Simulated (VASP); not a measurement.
# A VASP study of GaS (PBEsol + D3(BJ)): structure first, properties next, part 4 of 7

How well does PBEsol + D3(BJ) reproduce what experiment finds for GaS? The cell is relaxed first, and properties follow on it. The start is a cell from a database of measured crystal structures.

VASP 6.6.1, plane waves and PAW; the level of theory is named at each step.

So far, least gap on mesh and path (eV): step 5 (band structure (PBEsol + D3(BJ))) 1.28. The relaxed cell has a = 3.532, c = 14.994 Å (conventional setting).

## 7. Vibrations at Γ (PBEsol + D3(BJ))

Level of this step: PBEsol with D3(BJ); plane waves and PAW (Ga_d, S) (VASP).

Zone-centre modes test whether the atoms sit at a minimum within this cell. IBRION = 6 takes the force constants from differences of forces between displaced cells, so the forces must be tight.

Contents of INCAR:

```
SYSTEM = GaS
PREC = Accurate
ENCUT = 400
EDIFF = 1E-08
NELM = 100
ISMEAR = 0
SIGMA = 0.05
LREAL = .FALSE.
ALGO = Normal
GGA = PS
IVDW = 12
NBANDS = 47
LORBIT = 11
LWAVE = .FALSE.
LCHARG = .FALSE.
KPAR = 4
IBRION = 6
NFREE = 2
POTIM = 0.015
ISIF = 2
NSW = 1
```

Contents of POSCAR:

```
GaS
1.0
    3.5318761398      0.0000000000      0.0000000000
   -1.7659380699      3.0586944601      0.0000000000
    0.0000000000      0.0000000000     14.9942721555
Ga S
4 4
Direct
    0.3333333333      0.6666666667      0.1694662633
    0.6666666667      0.3333333333      0.6694662633
    0.3333333333      0.6666666667      0.3305337367
    0.6666666667      0.3333333333      0.8305337367
    0.3333333333      0.6666666667      0.5967427434
    0.6666666667      0.3333333333      0.0967427434
    0.3333333333      0.6666666667      0.9032572566
    0.6666666667      0.3333333333      0.4032572566
```

Contents of KPOINTS:

```
Automatic mesh
0
Gamma
6 6 2
0 0 0
```

Potentials, in the order of the species: Ga_d and S (PBE family, release 64).

Command:

```
$ mpirun -np 4 vasp_std
```

Log:

```text
[... set-up lines as in an earlier step ...]
 entering main loop
       N       E                     dE             d eps       ncg     rms          rms(c)
[... 14 cycles as in an earlier step ...]
DAV:  15    -0.360851984382E+02   -0.34389E-06   -0.34426E-06  1743   0.918E-03    0.521E-03
DAV:  16    -0.360851986017E+02   -0.16346E-06   -0.51798E-07  1634   0.403E-03    0.263E-03
DAV:  17    -0.360851986465E+02   -0.44785E-07   -0.86692E-08  1535   0.235E-03    0.173E-03
DAV:  18    -0.360851986578E+02   -0.11265E-07   -0.32718E-08  1299   0.782E-04    0.105E-03
DAV:  19    -0.360851986100E+02    0.47707E-07   -0.10748E-08   905   0.828E-04    0.344E-04
DAV:  20    -0.360851986127E+02   -0.26830E-08   -0.23634E-09   924   0.377E-04
   1 F= -.38141317E+02 E0= -.38141317E+02  d E =-.309075E-12
 Found     4 degrees of freedom:
 Finite differences POTIM= 0.01500 DOF=   4
 bond charge predicted
       N       E                     dE             d eps       ncg     rms          rms(c)
DAV:   1    -0.360823529464E+02    0.28457E-02   -0.84196E-01  3956   0.383E+00    0.125E-01
DAV:   2    -0.360843686780E+02   -0.20157E-02   -0.20252E-02  5508   0.693E-01    0.277E-02
DAV:   3    -0.360843856469E+02   -0.16969E-04   -0.28540E-04  4998   0.160E-01    0.173E-02
DAV:   4    -0.360843841109E+02    0.15360E-05   -0.53447E-05  5131   0.168E-01    0.624E-03
DAV:   5    -0.360843841966E+02   -0.85738E-07   -0.13349E-05  4881   0.726E-02    0.398E-03
DAV:   6    -0.360843848509E+02   -0.65429E-06   -0.75705E-06  5978   0.179E-02    0.394E-03
DAV:   7    -0.360843849140E+02   -0.63106E-07   -0.11246E-06  4602   0.539E-03    0.205E-03
DAV:   8    -0.360843848856E+02    0.28456E-07   -0.67919E-08  4945   0.150E-02    0.250E-04
DAV:   9    -0.360843848884E+02   -0.28831E-08   -0.39476E-08  3754   0.157E-03
   2 F= -.38140503E+02 E0= -.38140503E+02  d E =-.304771E-12
[...]
3 F= -.38140503E+02 E0= -.38140503E+02  d E =-.332957E-12
[...]
4 F= -.38139514E+02 E0= -.38139514E+02  d E =-.660289E-13
[...]
5 F= -.38139559E+02 E0= -.38139559E+02  d E =-.282545E-11
[...]
6 F= -.38140493E+02 E0= -.38140493E+02  d E =-.334457E-12
[...]
7 F= -.38140492E+02 E0= -.38140492E+02  d E =-.300760E-12
[...]
8 F= -.38140147E+02 E0= -.38140147E+02  d E =-.788134E-12
 Finite differences progress:
  Degree of freedom:   4/  4
  Displacement:        1/  2
  Total:               7/  8
 bond charge predicted
       N       E                     dE             d eps       ncg     rms          rms(c)
DAV:   1    -0.360800563085E+02    0.39940E-02   -0.94601E-01  1500   0.258E+00    0.427E-01
DAV:   2    -0.360842307177E+02   -0.41744E-02   -0.51249E-02  1714   0.114E+00    0.137E-01
DAV:   3    -0.360842931005E+02   -0.62383E-04   -0.27805E-03  1746   0.306E-01    0.997E-02
DAV:   4    -0.360842271497E+02    0.65951E-04   -0.28921E-04  1904   0.389E-01    0.553E-02
DAV:   5    -0.360842173115E+02    0.98382E-05   -0.10554E-04  2016   0.111E-01    0.201E-02
DAV:   6    -0.360842172183E+02    0.93165E-07   -0.35951E-05  1715   0.502E-02    0.134E-02
DAV:   7    -0.360842167455E+02    0.47284E-06   -0.14826E-05  1587   0.363E-02    0.112E-02
DAV:   8    -0.360842168141E+02   -0.68569E-07   -0.22121E-06  1643   0.148E-02    0.605E-03
DAV:   9    -0.360842167507E+02    0.63374E-07   -0.62952E-07  1825   0.193E-02    0.397E-03
DAV:  10    -0.360842166612E+02    0.89520E-07   -0.54661E-07  1590   0.173E-02    0.298E-03
DAV:  11    -0.360842166715E+02   -0.10303E-07   -0.13312E-07  1769   0.264E-03    0.216E-03
DAV:  12    -0.360842166834E+02   -0.11960E-07   -0.58375E-08  1541   0.329E-03    0.904E-04
DAV:  13    -0.360842166916E+02   -0.81582E-08   -0.10959E-08  1027   0.966E-04
   9 F= -.38140358E+02 E0= -.38140358E+02  d E =-.295153E-12
 Finite differences progress:
  Degree of freedom:   4/  4
  Displacement:        2/  2
  Total:               8/  8
```

Run time: 3.1 min. Hardware: 4 MPI ranks of Intel Xeon 6975P-C (Granite Rapids), shared host; peak memory 1.7 GiB; 12 min of CPU time.

Parts of OUTCAR (step 7):

```text
   NELECT =      76.0000    total number of electrons

 Edisp (eV)   -2.05610

 E-fermi :   4.8099

 k-point     1 :       0.0000    0.0000    0.0000
  band No.  band energies     occupation
    ...
     34       3.0271      2.00000
     35       3.0271      2.00000
     36       3.1378      2.00000
     37       3.1378      2.00000
     38       4.5808      2.00000
     39       6.3349      0.00000
     40       7.0946      0.00000
     41       7.3813      0.00000
     42       7.6898      0.00000
     43       9.1118      0.00000
    ...

 Edisp (eV)   -2.05614

  Total      -0.17580    -0.17580    -0.14766     0.00000    -0.00000     0.00000
  in kB      -1.73887    -1.73887    -1.46048     0.00000    -0.00000     0.00000
  external pressure =       -1.65 kB  Pullay stress =        0.00 kB

 POSITION                                       TOTAL-FORCE (eV/Angst)
 -----------------------------------------------------------------------------------
     -0.00000      2.03913      2.54102        -0.000000      0.000000      0.002373
      1.76594      1.01956     10.03816         0.000000      0.000000     -0.131018
     -0.00000      2.03913      4.95611        -0.000000     -0.000000      0.001942
      1.76594      1.01956     12.45325         0.000000      0.000000     -0.000102
     -0.00000      2.03913      8.93272        -0.000000      0.000000      0.134502
      1.76594      1.01956      1.45059        -0.000000      0.000000     -0.010567
     -0.00000      2.03913     13.54369         0.000000      0.000000      0.004043
      1.76594      1.01956      6.04655         0.000000     -0.000000     -0.001174
 -----------------------------------------------------------------------------------
    total drift:                                0.000000     -0.000000      0.000302

  FREE ENERGIE OF THE ION-ELECTRON SYSTEM (eV)
  ---------------------------------------------------
  free  energy   TOTEN  =       -38.1403581267 eV

  energy  without entropy=      -38.1403581267  energy(sigma->0) =      -38.14035813

 Eigenvectors and eigenvalues of the dynamical matrix
 ----------------------------------------------------

   1 f  =   11.050548 THz    69.432638 2PiTHz  368.606591 cm-1    45.701372 meV
             X         Y         Z           dx          dy          dz
     -0.000000  2.039130  2.541023    -0.000000    0.000000    0.360152
      1.765938  1.019565 10.038159    -0.000000   -0.000000    0.360152
     -0.000000  2.039130  4.956113    -0.000000   -0.000000   -0.360152
      1.765938  1.019565 12.453249    -0.000000   -0.000000   -0.360152
     -0.000000  2.039130  8.947723     0.000000    0.000000   -0.346829
      1.765938  1.019565  1.450587     0.000000   -0.000000   -0.346829
     -0.000000  2.039130 13.543685     0.000000    0.000000    0.346829
      1.765938  1.019565  6.046549     0.000000    0.000000    0.346829

   2 f  =   10.992940 THz    69.070682 2PiTHz  366.685021 cm-1    45.463128 meV
             X         Y         Z           dx          dy          dz
     -0.000000  2.039130  2.541023    -0.000000    0.000000   -0.370090
      1.765938  1.019565 10.038159    -0.000000   -0.000000    0.370090
     -0.000000  2.039130  4.956113    -0.000000    0.000000    0.370090
      1.765938  1.019565 12.453249    -0.000000   -0.000000   -0.370090
     -0.000000  2.039130  8.947723     0.000000    0.000000   -0.336204
      1.765938  1.019565  1.450587     0.000000   -0.000000    0.336204
     -0.000000  2.039130 13.543685     0.000000    0.000000    0.336204
      1.765938  1.019565  6.046549     0.000000   -0.000000   -0.336204

   3 f  =   10.297027 THz    64.698126 2PiTHz  343.471836 cm-1    42.585061 meV
             X         Y         Z           dx          dy          dz
     -0.000000  2.039130  2.541023    -0.000000    0.000000   -0.268305
      1.765938  1.019565 10.038159     0.000000   -0.000000    0.268305
     -0.000000  2.039130  4.956113    -0.000000   -0.000000   -0.268305
[...]
-0.000000  2.039130  4.956113     0.277337    0.000004    0.000000
      1.765938  1.019565 12.453249    -0.277337   -0.000004   -0.000000
     -0.000000  2.039130  8.947723     0.416034    0.000006   -0.000000
      1.765938  1.019565  1.450587    -0.416034   -0.000006    0.000000
     -0.000000  2.039130 13.543685     0.416034    0.000006   -0.000000
      1.765938  1.019565  6.046549    -0.416034   -0.000006    0.000000

   7 f  =    8.926224 THz    56.085121 2PiTHz  297.746790 cm-1    36.915880 meV
             X         Y         Z           dx          dy          dz
     -0.000000  2.039130  2.541023    -0.000004    0.281229   -0.000000
      1.765938  1.019565 10.038159    -0.000004    0.281229   -0.000000
     -0.000000  2.039130  4.956113    -0.000004    0.281229    0.000000
      1.765938  1.019565 12.453249    -0.000004    0.281229   -0.000000
     -0.000000  2.039130  8.947723     0.000006   -0.413413   -0.000000
      1.765938  1.019565  1.450587     0.000006   -0.413413    0.000000
     -0.000000  2.039130 13.543685     0.000006   -0.413413    0.000000
      1.765938  1.019565  6.046549     0.000006   -0.413413    0.000000

   8 f  =    8.926224 THz    56.085121 2PiTHz  297.746790 cm-1    36.915880 meV
             X         Y         Z           dx          dy          dz
     -0.000000  2.039130  2.541023    -0.281229   -0.000004   -0.000000
      1.765938  1.019565 10.038159    -0.281229   -0.000004   -0.000000
     -0.000000  2.039130  4.956113    -0.281229   -0.000004   -0.000000
      1.765938  1.019565 12.453249    -0.281229   -0.000004   -0.000000
     -0.000000  2.039130  8.947723     0.413413    0.000006    0.000000
      1.765938  1.019565  1.450587     0.413413    0.000006   -0.000000
     -0.000000  2.039130 13.543685     0.413413    0.000006   -0.000000
      1.765938  1.019565  6.046549     0.413413    0.000006   -0.000000

   9 f  =    8.818484 THz    55.408169 2PiTHz  294.152964 cm-1    36.470303 meV
             X         Y         Z           dx          dy          dz
     -0.000000  2.039130  2.541023    -0.000010    0.265328    0.000000
      1.765938  1.019565 10.038159    -0.000010    0.265328   -0.000000
     -0.000000  2.039130  4.956113     0.000010   -0.265328   -0.000000
      1.765938  1.019565 12.453249     0.000010   -0.265328   -0.000000
     -0.000000  2.039130  8.947723     0.000016   -0.423793    0.000000
      1.765938  1.019565  1.450587     0.000016   -0.423793   -0.000000
     -0.000000  2.039130 13.543685    -0.000016    0.423793   -0.000000
      1.765938  1.019565  6.046549    -0.000016    0.423793   -0.000000

  10 f  =    8.818484 THz    55.408169 2PiTHz  294.152964 cm-1    36.470303 meV
             X         Y         Z           dx          dy          dz
     -0.000000  2.039130  2.541023     0.265328    0.000010    0.000000
      1.765938  1.019565 10.038159     0.265328    0.000010    0.000000
     -0.000000  2.039130  4.956113    -0.265328   -0.000010    0.000000
      1.765938  1.019565 12.453249    -0.265328   -0.000010   -0.000000
     -0.000000  2.039130  8.947723    -0.423793   -0.000016    0.000000
      1.765938  1.019565  1.450587    -0.423793   -0.000016    0.000000
     -0.000000  2.039130 13.543685     0.423793    0.000016    0.000000
      1.765938  1.019565  6.046549     0.423793    0.000016    0.000000

  11 f  =    8.781391 THz    55.175108 2PiTHz  292.915679 cm-1    36.316899 meV
             X         Y         Z           dx          dy          dz
     -0.000000  2.039130  2.541023     0.000000   -0.269743   -0.000000
      1.765938  1.019565 10.038159    -0.000000    0.269743    0.000000
     -0.000000  2.039130  4.956113    -0.000000    0.269743   -0.000000
      1.765938  1.019565 12.453249     0.000000   -0.269743    0.000000
    [... 144 further lines ...]
      1.765938  1.019565  1.450587     0.057476    0.275293    0.000000
     -0.000000  2.039130 13.543685     0.057476    0.275293    0.000000
      1.765938  1.019565  6.046549     0.057476    0.275293    0.000000

 ELASTIC MODULI CONTR FROM IONIC RELAXATION (kBar)
 Direction    XX          YY          ZZ          XY          YZ          ZX
 --------------------------------------------------------------------------------
 XX        -382.0979   -104.5680   -217.9537      0.0000      0.0000      0.0000
 YY        -104.5680   -382.0979   -217.9537     -0.0000     -0.0000     -0.0000
 ZZ        -217.9537   -217.9537   -870.3289     -0.0000      0.0000     -0.0000
 XY           0.0000     -0.0000     -0.0000   -138.7649     -0.0000      0.0000
 YZ           0.0000     -0.0000      0.0000     -0.0000   -436.0647      0.0000
 ZX           0.0000     -0.0000     -0.0000      0.0000      0.0000   -436.0648
 --------------------------------------------------------------------------------

[... 9 parts as in an earlier step ...]

[... 8 further parts left out ...]
```

CONTCAR:

```
GaS
   1.00000000000000
     3.5318761398000000    0.0000000000000000    0.0000000000000000
    -1.7659380699000000    3.0586944600999999    0.0000000000000000
     0.0000000000000000    0.0000000000000000   14.9942721554999991
  Ga              S
     4     4
Direct
     0.3333333332999970    0.6666666667000030    0.1694662633000021
     0.6666666667000030    0.3333333332999970    0.6694662633000021
     0.3333333332999970    0.6666666667000030    0.3305337366999979
     0.6666666667000030    0.3333333332999970    0.8305337366999979
     0.3333333332999970    0.6666666667000031    0.5957423613978302
     0.6666666667000030    0.3333333332999970    0.0967427434000001
     0.3333333332999970    0.6666666667000030    0.9032572565999999
     0.6666666667000030    0.3333333332999970    0.4032572565999999
```

The last energy, forces, stress and levels in OUTCAR belong to the last displaced cell, not to the cell of POSCAR.

Numbers from this step:

```
bands                     : 47
irreducible k-points      : 14
pressure of the cell      : -0.04566 GPa
largest force of the cell : 0.007376 eV/Å
```

Transverse limit, no LO-TO splitting. Modes at Γ, with each element's share of the kinetic energy:

```
mode  frequency (cm⁻¹)  symmetry  Ga %  S %
   1              -0.4  acoustic    68   32
   2              -0.4  acoustic    68   32
   3               0.0  acoustic    69   31
   4              31.0       E2g    69   31
   5              31.0       E2g    69   31
   6              56.4        Bg    71   29
   7              68.2       E2u    71   29
   8              68.2       E2u    71   29
   9              72.5       E1g    72   28
  10              72.5       E1g    72   28
  11             182.9        Bu    45   55
  12             195.1       A1g    48   52
  13             292.9       E2u    29   71
  14             292.9       E2u    29   71
  15             294.2       E1g    28   72
  16             294.2       E1g    28   72
  17             297.7       E1u    32   68
  18             297.7       E1u    32   68
  19             298.9       E2g    31   69
  20             298.9       E2g    31   69
  21             323.5       A2u    31   69
  22             343.5        Bg    29   71
  23             366.7        Bu    55   45
  24             368.6       A1g    52   48
```

Displacements in mode 5 (31.0 cm⁻¹), the largest set to 1:
```
Ga1  0.00  1.00  0.00
Ga2  0.00 -1.00  0.00
Ga3  0.00  1.00  0.00
Ga4  0.00 -1.00  0.00
S5   0.00 -0.98  0.00
S6   0.00  0.98  0.00
S7   0.00 -0.98  0.00
S8   0.00  0.98  0.00
```

Displacements in mode 18 (297.7 cm⁻¹), the largest set to 1:
```
Ga1  0.00  0.46  0.00
Ga2  0.00  0.46  0.00
Ga3  0.00  0.46  0.00
Ga4  0.00  0.46  0.00
S5   0.00 -1.00  0.00
S6   0.00 -1.00  0.00
S7   0.00 -1.00  0.00
S8   0.00 -1.00  0.00
```

The three acoustic modes lie within 0.4 cm⁻¹ of zero, and all others are real. By the characters of their eigenvectors the optical modes sort into (cm⁻¹) Raman active: E2g 31, E1g 72, A1g 195, E1g 294, E2g 299, A1g 369; infrared active: E1u 298, A2u 324; silent: Bg 56, E2u 68, Bu 183, E2u 293, Bg 343, Bu 367. B labels carry no number here, since it depends on the setting of the axes. With a centre of inversion no mode is active in both.

(Part 4 of 7 ends here.)

[Lines on the potential files, build, host, timing and source positions are cut from VASP's logs without a mark.]

[Logs are printed without paths, hosts, clocks, repeated set-up lines and the standing remarks that a program may print on its own settings, such as how far it seeks lower states.]

[Hosts, paths, dates, database ids (printed as entryN), source tags and the programs' standing remarks are cut or masked in the printed files.]

[A measured line is paired with the nearest computed mode of its activity, which favours agreement.]

[In band tables of VASP the shares of atoms and orbitals are scaled to a sum of 1 inside the atoms' spheres.]
